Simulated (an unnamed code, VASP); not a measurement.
# TiC: VASP beside the unnamed code

Wanted: the spread between two codes on one cell, functional and k mesh. The cell is taken from a series of runs on this material, whose earlier steps may have relaxed, scaled, displaced or heated it; both programs get it as it stands.

Main program and level: unnamed code; plane waves, with VASP 6.6.1 beside it; PBEsol.

### Step 1. The structure

The structure is cubic, space group Fm-3m (No. 225). Conventional cell: a = 4.336 Å, b = 4.336 Å, c = 4.336 Å, α = 90.00°, β = 90.00°, γ = 90.00°. Ti has 6 C at 2.17 Å nearest. Nearest to C lie 6 Ti at 2.17 Å. Farther neighbours are not listed.

Structure file:

```cif
data_structure
_symmetry_space_group_name_H-M 'P 1'
_symmetry_Int_Tables_number 1
_cell_length_a 3.0658
_cell_length_b 3.0658
_cell_length_c 3.0658
_cell_angle_alpha 60.000
_cell_angle_beta 60.000
_cell_angle_gamma 60.000
_cell_volume 20.38
loop_
_atom_site_label
_atom_site_type_symbol
_atom_site_fract_x
_atom_site_fract_y
_atom_site_fract_z
_atom_site_occupancy
Ti1 Ti 0.00000 0.00000 0.00000 1
C2 C 0.50000 0.50000 0.50000 1
```

### Step 2. The unnamed code: zone-centre phonons, PBEsol

The unnamed code runs on its default PAW (the set named soft_2) files.

Second derivatives magnify differences that forces hide, and they need a tight electronic threshold.

Input file input.yaml:

```yaml
crystal:
  lattice:
    - [0.0, 2.1678788773, 2.1678788773]
    - [2.1678788773, 0.0, 2.1678788773]
    - [2.1678788773, 2.1678788773, 0.0]
  atoms:
    - { symbol: Ti, position: [0.0, 0.0, 0.0] }
    - { symbol: C, position: [0.5, 0.5, 0.5] }
kpoints:
  mp_grid: { grid: [16, 16, 16] }
hamiltonian:
  xc: pbesol
scf:
  occupations: { method: methfessel_paxton, width: 0.2 }
output:
  eigenvalues: true
phonons:
  method: dfpt
  qmesh: [4, 4, 4]
  temperatures: { t_max: 1000, t_step: 50 }
  qpath:
    path:
      - [[0.0, 0.0, 0.0], [0.5, 0.0, 0.5], [0.625, 0.25, 0.625]]
      - [[0.375, 0.375, 0.75], [0.0, 0.0, 0.0], [0.5, 0.5, 0.5], [0.5, 0.25, 0.75], [0.5, 0.0, 0.5]]
    npoints: 10
```

The run is started by

```sh
> dft run input.yaml --threads 8 --pin off --max-ram 30720MiB --backend cpu --events-out ev --progress --plain --runs-dir out
```

Numbers of over 12 decimals in the logs are rounded to 6 here.

The log of the run:

```text
Engine: dft, aarch64-unknown-linux-gnu
Pseudopotentials: kind: paw
Pseudopotential: Ti, paw, valence charge 12, recommended cutoff 420 eV (normal), Ti.paw
Pseudopotential: C, paw, valence charge 4, recommended cutoff 420 eV (normal), C.paw
Functional definition: PBEsol
  exchange = pbesol_x
  correlation = pbesol_c
Crystal: 2 atoms, lattice volume = 20.377 Å³
Basis set: ecut = 420 eV, 411 PW (Γ), exchange–correlation on 48×48×48 points (8 copies of the dense FFT grid, shifted against one another)
Bands: 12, of which v1, the nominal top of the filled ones, is band 8 counted from 1 (7 counted from 0)
Symmetry: 48 space group operations
k-points: 145 of 4096
Non-local potential: Ti, projectors of the file, l = 0: 3, l = 1: 2, l = 2: 3, l = 3: 1
Non-local potential: C, projectors of the file, l = 0: 2, l = 1: 2, l = 2: 1
PAW form: soft (Blöchl's): semilocal exchange-correlation on the pseudo side does not see the compensation charge
PAW frozen core: Ti, regenerated for the run's functional, and the local potential with it (the file was generated under x = pbe(κ = 0.804, μ = 0.219515), c = pbe(β = 0.066725))
PAW frozen core: C, regenerated for the run's functional, and the local potential with it (the file was generated under x = pbe(κ = 0.804, μ = 0.219515), c = pbe(β = 0.066725))
PAW one-centre angular grid: Ti, 590 points (default); XC on 64 Gauss nodes
PAW one-centre angular grid: C, 110 points (default); XC on 64 Gauss nodes
Initial density: superposition of atomic densities (neutral atoms: chi_scale 0, normalization atom), corrected by the library's trained network
Initial wavefunctions: pseudopotential atomic-orbital guess
Functional: x = pbesol(κ = 0.804, μ = 0.123457), c = pbesol(β = 0.046)
SCF iter   1: F=—  HF=-2722.410828 eV  |F-HF|=—  |Δ(HF+E_count)|=         —  Δρ=1.03e-2  dr2=2.47e-2  ethr=1.77e-3  ⟨swp⟩=4.3  Hψ=8444  notcnv=0
preconditioner: auto → none  [metal: Δε(μ)=0.023 eV  Ē_g=7.830 eV  σ=0.200 eV  W_gap=0.10  n_scr=8 (ndim 8)  ℏωp=23.3 eV  f_vac=0.000  D(μ)=0.34/eV (n_scr^D=0)  sad-step TF]
SCF iter   2: F=—  HF=-2722.407126 eV  |F-HF|=—  |Δ(HF+E_count)|=   3.70e-3  S|Δr|=    0.00e0  Δρ=6.85e-3  dr2=1.20e-2  ethr=1.55e-4  ⟨swp⟩=1.0  Hψ=2900  notcnv=0
SCF iter   3: F=—  HF=-2722.404762 eV  |F-HF|=—  |Δ(HF+E_count)|=   2.36e-3  S|Δr|=    0.00e0  Δρ=6.09e-4  dr2=4.76e-5  ethr=7.51e-5  ⟨swp⟩=2.1  Hψ=2127  notcnv=0
SCF iter   4: F=—  HF=-2722.404747 eV  |F-HF|=—  |Δ(HF+E_count)|=   1.44e-5  S|Δr|=    0.00e0  Δρ=1.12e-4  dr2=1.12e-6  ethr=2.97e-7  ⟨swp⟩=3.0  Hψ=2920  notcnv=0
SCF iter   5: F=—  HF=-2722.404748 eV  |F-HF|=—  |Δ(HF+E_count)|=   3.24e-7  S|Δr|=    0.00e0  Δρ=6.55e-6  dr2=9.35e-9  ethr=6.99e-9  ⟨swp⟩=2.2  Hψ=2149  notcnv=0
SCF iter   6: F=—  HF=-2722.404748 eV  |F-HF|=—  |Δ(HF+E_count)|=   1.79e-9  S|Δr|=    0.00e0  Δρ=5.47e-7  dr2=2.87e-11  ethr=5.84e-11  ⟨swp⟩=2.0  Hψ=2293  notcnv=0
SCF iter   7: F=-2722.404748 eV  HF=-2722.404748 eV  |F-HF|=0.00e0  |Δ(HF+E_count)|=  6.37e-12  S|Δr|=    0.00e0  Δρ=5.89e-8  dr2=2.91e-13  ethr=1.00e-12  ⟨swp⟩=4.9  Hψ=6068  notcnv=0
the search or the solves at the SCF's close seem to have found levels that the self-consistency loop had missed (the run counts 1). By its estimate they hold under 1e-12 electrons; where the run keeps them, the occupations were computed again with them
SCF 1 converged in 7 iterations: F = -2722.404748 eV  dr2 = 2.91e-13
  greatest PAW one-centre occupation: 0.999 electrons in one spin orbital (limit 2), on the Ti atom at site 0 (counted from 0), in its partial waves of l = 0
Initial density: read from a saved state, or passed on in memory by an earlier SCF of this step, an earlier step, the calling program or the single point that the run made first
iter 1 solved again at ethr=4.05e-10 eV; its pass at ethr=3.10e-3 eV (dr2=6.47e-8 eV) is discarded
SCF iter   1: F=—  HF=-2722.404748 eV  |F-HF|=—  |Δ(HF+E_count)|=         —  Δρ=6.54e-8  dr2=3.68e-13  ethr=4.05e-10  ⟨swp⟩=3.1  Hψ=13628  notcnv=0
preconditioner: auto → none  [metal: Δε(μ)=0.013 eV  Ē_g=7.864 eV  σ=0.200 eV  W_gap=0.06  n_scr=8 (ndim 8)  ℏωp=23.3 eV  f_vac=0.000  D(μ)=0.34/eV (n_scr^D=0)]
SCF iter   2: F=-2722.404748 eV  HF=-2722.404748 eV  |F-HF|=4.55e-13  |Δ(HF+E_count)|=  1.15e-10  S|Δr|=    0.00e0  Δρ=2.61e-8  dr2=7.46e-14  ethr=1.00e-12  ⟨swp⟩=3.1  Hψ=4183  notcnv=0
SCF 2 converged in 2 iterations: F = -2722.404748 eV  dr2 = 7.46e-14
phonons: the bands overlap, so this run is a metal and interpolates without the dipole-dipole term. If the crystal is really an insulator or semiconductor, its LO-TO splitting is missing
NSCF: frozen V_eff on 145 k-points
NSCF: frozen V_eff on 349 k-points
DFPT response loops at q = (0, 0, 0) (fractional): preconditioner auto → Kerker (q_TF=auto, 2.621 Å⁻¹) (partly filled bands, converged f_vac=0.000); β = 1.00, the filter's whole step (`scf.mixing.beta` (0.50) is not read by the response loops under this deck's `scf.mixing.preconditioner`; to damp them name `kerker` or `kerker_dos`, under which they read `scf.mixing.beta`, and type it under 1.00, their step now; both keys bind the ground state too); Broyden in place of MSR1
NSCF: frozen V_eff on 4352 k-points
DFPT response loops at q = (0, 0, 0.25) (fractional): mixed as the last ones told, above
NSCF: frozen V_eff on 2196 k-points
DFPT response loops at q = (0, 0, -0.5) (fractional): mixed as the last ones told, above
NSCF: frozen V_eff on 2320 k-points
DFPT response loops at q = (0, 0.25, 0.25) (fractional): mixed as the last ones told, above
NSCF: frozen V_eff on 8192 k-points
DFPT response loops at q = (0, 0.25, -0.5) (fractional): mixed as the last ones told, above
NSCF: frozen V_eff on 4352 k-points
DFPT response loops at q = (0, 0.25, -0.25) (fractional): mixed as the last ones told, above
NSCF: frozen V_eff on 1242 k-points
DFPT response loops at q = (0, -0.5, -0.5) (fractional): mixed as the last ones told, above
NSCF: frozen V_eff on 2320 k-points
DFPT response loops at q = (0.25, -0.5, -0.25) (fractional): mixed as the last ones told, above
SCF converged after 7 iterations
Stability not checked: this state was not tested for a lower state beside it, because cold or Methfessel-Paxton smearing, or corrected tetrahedra, fill the levels in a way that the test cannot read (fill_not_monotonic; see scf.lower_state_search)
Free energy (F): -2722.404748 eV
Harris-Foulkes:  -2722.404748 eV  (|F-HF|=0.00e0)
Internal energy: -2722.404305 eV  (E = F + TS)
E sigma→0 (E₀):  -2722.404637 eV
Entropy (-TS):   -0.000443 eV (-0.221 meV/atom)
Fermi energy:    14.521229 eV
Step filling:    the computed levels leave a gap of 0.0019 eV = 0.0 smearing widths at the electron count; against every level under it full and every level over it empty, smearing changes F+E_penalty+E_count by -0.667 meV and its σ→0 estimate by -0.557 meV
--- Per-component energies (eV) ---
  E_band       = -112.095629
  E_kinetic    = 361.350033
  E_local      = -777.246706  (includes V_loc(G=0)·N_el)
  E_nonlocal   = 33.203551
  E_hartree    = 314.321526
  E_xc         = -146.162977
  E_vxc        = -183.208064  (∫ρ·V_xc dr)
  E_paw        = -1116.154652  (= ΣΔE_a)
  E_vpaw       = -174.837650  (= ΣTr[D̂ρ^β])
  E_aug_tail   = 0.000146  (compensation charges beyond the density's cutoff)
  E_ewald      = -1391.875709
  E_core_change = 0.160485  (= ΣΔE_core)
  E_smearing   = -0.000443  (= −TS)
  E_closure    = 0.000000  (closes the sum)
  Σ components = -2722.404748   (vs F -2722.404748, Δ=0.00e0)
--- Band table (eV; the first three rows and the last of 145) ---
  k-point 0: bands = [... 4 lower, 2.1682, 15.1986, 15.1986, 15.1986, 16.2267, 16.2267, 16.2267, 16.2632]
  k-point 1: bands = [... 4 lower, 2.2573, 14.7623, 15.0071, 15.0071, 15.5587, 15.5587, 16.4577, 17.2526]
  k-point 2: bands = [... 4 lower, 2.5193, 13.8894, 14.2529, 14.2529, 15.6262, 15.6262, 16.7806, 18.3176]
  k-point 144: bands = [... 4 lower, 5.0796, 11.3717, 11.3717, 11.8294, 17.3184, 17.3184, 18.0583, 19.6886]
--- Phonons (Γ-DFPT): 2 representative perturbations + reference (Σ response iterations 6) ---
  ASR residual: 1.434e-5 → 0.000e0 eV/Å²; symmetrization residual: 1.482e-7 eV/Å²
  ASR residual per site (eV/Å²): 1.43e-5 1.04e-5
  Γ frequencies (cm⁻¹): 0.00 0.00 0.00 512.45 512.45 512.45
--- Phonons (arbitrary-q DFPT): 8 irreducible q on the 4×4×4 mesh ---
  q = [0.0000, 0.0000, 0.0000] (star 1, of the zone-centre solve; hermiticity 3.20e-8, symmetrization 1.97e-13): -0.00 0.00 0.00 512.45 512.45 512.45
  q = [0.0000, 0.0000, 0.2500] (star 8, 2 solved perturbations on 2176 of 4096 k-point pairs; hermiticity 7.60e-8, symmetrization 1.00e-13): 182.41 182.41 299.46 530.23 530.23 643.15
  q = [0.0000, 0.0000, -0.5000] (star 4, 2 solved perturbations on 1098 of 4096 k-point pairs; hermiticity 1.19e-14, symmetrization 9.98e-14): 253.22 253.22 443.07 560.30 560.30 708.50
  q = [0.0000, 0.2500, 0.2500] (star 6, 4 solved perturbations in 3616 linear systems a pass and spin channel, the states on 1160 of 4096 k-point pairs; hermiticity 3.78e-8, symmetrization 1.58e-13): 205.25 205.25 287.87 500.83 500.83 639.89
  q = [0.0000, 0.2500, -0.5000] (star 24, 4 solved perturbations in 12544 linear systems a pass and spin channel, the states on 4096 of 4096 k-point pairs; hermiticity 1.13e-7, symmetrization 1.66e-13): 271.91 295.97 379.65 536.14 585.63 643.96
  q = [0.0000, 0.2500, -0.2500] (star 12, 4 solved perturbations in 6672 linear systems a pass and spin channel, the states on 2176 of 4096 k-point pairs; hermiticity 7.94e-8, symmetrization 1.99e-13): 240.65 271.25 383.41 546.52 577.90 674.32
  q = [0.0000, -0.5000, -0.5000] (star 3, 4 solved perturbations in 1940 linear systems a pass and spin channel, the states on 621 of 4096 k-point pairs; hermiticity 1.24e-7, symmetrization 6.81e-14): 283.71 283.71 349.33 510.26 510.26 578.22
  q = [0.2500, -0.5000, -0.2500] (star 6, 4 solved perturbations in 3498 linear systems a pass and spin channel, the states on 1160 of 4096 k-point pairs; hermiticity 1.20e-7, symmetrization 9.44e-14): 321.19 321.19 341.72 564.16 564.16 632.24
  sum rule: each row above includes the acoustic sum rule's correction from the zone centre's row sums; it moved no ω² by more than (0.49 cm⁻¹)²
  mesh force constants: q→R imaginary residual 5.02e-19; ASR residual 1.434e-5 → 0.000e0 eV/Å²; symmetrization residual 1.776e-14 eV/Å²
  interpolated dispersion: 62 rows × 6 modes
  density of states and harmonic sums: on the 24×24×24 q-mesh, interpolated from the force constants of a 4×4×4 supercell (no non-analytic term)
  largest difference from the sums on the solved wave vectors: F 8.65e-3 eV, S 1.27e-5 and C_V 4.02e-6 eV/K
  zero-point energy: 0.162067 eV/cell   skipped modes (ω ≤ 0): 3   left out of the sums: 3.62e-5 of the cell's modes: C_V's classical limit lies that fraction below 3 k_B per atom; for a crystal, a wire or a layer, F and S can be off by more, and a phonons.interpolated_qmesh denser along its periods is the remedy for the sampling
```

Run time: 2.1 min. Hardware: 8 threads of Arm Neoverse V1, shared host; peak memory 2.8 GiB.

Reading the cycles: dr2 is the Hartree energy of the density residual (eV), the measure of convergence; HF is the Harris–Foulkes estimate of the energy, which meets the free energy F at convergence.

[end of part 1 of 2]

[Lines on the potential files, build, host, timing and source positions are cut from VASP's logs without a mark.]

[Logs are printed without paths, hosts, clocks, repeated set-up lines and the standing remarks that a program may print on its own settings, such as how far it seeks lower states.]

[Hosts, paths, dates, database ids (printed as entryN), source tags and the programs' standing remarks are cut or masked in the printed files.]

[VASP runs that did not converge can be left out without a line of their own.]
